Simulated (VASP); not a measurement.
## C (Diamond): kohn-Sham gap at PBE against volume ratio, fitted and tested on a withheld row

System: C (Diamond), 2 C in the cell, space group Fd-3m. From the study “G0W0 gap of C (Diamond) against strain”.

Method: GW series: G0W0 on PBE; plane waves and PAW (VASP 6.6.1). A straight line through gap against the logarithm of the volume has a slope of -2.45 eV for G0W0 and -2.11 eV for PBE, which is 14 % shallower; it misses the G0W0 points by up to 4 meV. A parabola through the other points puts the gap at ratio 1.03 at 5.293 eV, against 5.291 eV computed; left out in turn, the inner points are missed by up to 3 meV.

The table, with one value held back:

| volume ratio | Kohn-Sham gap at PBE (eV) |
| --- | --- |
| 0.94 | 4.2580 |
| 0.97 | 4.2015 |
| 1 | ? |
| 1.03 | 4.0700 |
| 1.06 | 4.0067 |

What kohn-Sham gap at PBE should the row at volume ratio = 1 hold? Fit a suitable law to the other rows.

**Law.** While the same band edges bound the gap, it moves smoothly with the deformation; a parabola in u = ln(V/1) holds the slope and its change. In symbols, E_g = c0 + c1 u + c2 u², with kohn-Sham gap at PBE in eV.

**Fit.** Least squares on 4 rows gives c0 = 4.13699, c1 = -2.11875 and c2 = -2.36087.

```csv
volume ratio,u,computed,fit,computed − fit
0.94,-0.061875,4.2580,4.25905,-0.00105
0.97,-0.030459,4.2015,4.19934,0.00216
1.03,0.029559,4.0700,4.07230,-0.00230
1.06,0.058269,4.0067,4.00552,0.00118
```

The slope at u = 0 is -2.12 eV per unit of ln V, the volume deformation potential of the gap.

**Prediction.** At volume ratio = 1, u = 0, so the law predicts 4.13699 eV. The computed value is 4.1344 eV, 0.00259 below the prediction (0.1 % of it). The row lies between fitted rows, so this is an interpolation.

Measured cost of this study's runs, whether or not they are used above (VASP, PBE, C, 2 atoms, k-mesh 8×8×8, cutoff 440 eV), all on 8 MPI ranks of Intel Xeon 6975P-C (Granite Rapids), shared host:

| run | bands | screening cutoff | runs | wall time |
| --- | --- | --- | --- | --- |
| SCF and bands | – | – | 1 | 2 s |
| empty bands | – | – | 5 | 1.6 to 2 s each |
| G0W0 | 48 | 150 eV | 5 | 31 to 49 s each |
| SCF | – | – | 3 | 1.2 to 1.4 s each |

Each time is that of one step. Some steps read the files of earlier runs, which need not all be listed here.

[Lines on the potential files, build, host, timing and source positions are cut from VASP's logs without a mark.]

[Logs are printed without paths, hosts, clocks, repeated set-up lines and the standing remarks that a program may print on its own settings, such as how far it seeks lower states.]

[Hosts, paths, dates, database ids (printed as entryN), source tags and the programs' standing remarks are cut or masked in the printed files.]

[Pressures printed for these runs are not shown converged in the cutoff: they can be off by several GPa and have the wrong sign.]

[In band tables of VASP the shares of atoms and orbitals are scaled to a sum of 1 inside the atoms' spheres.]
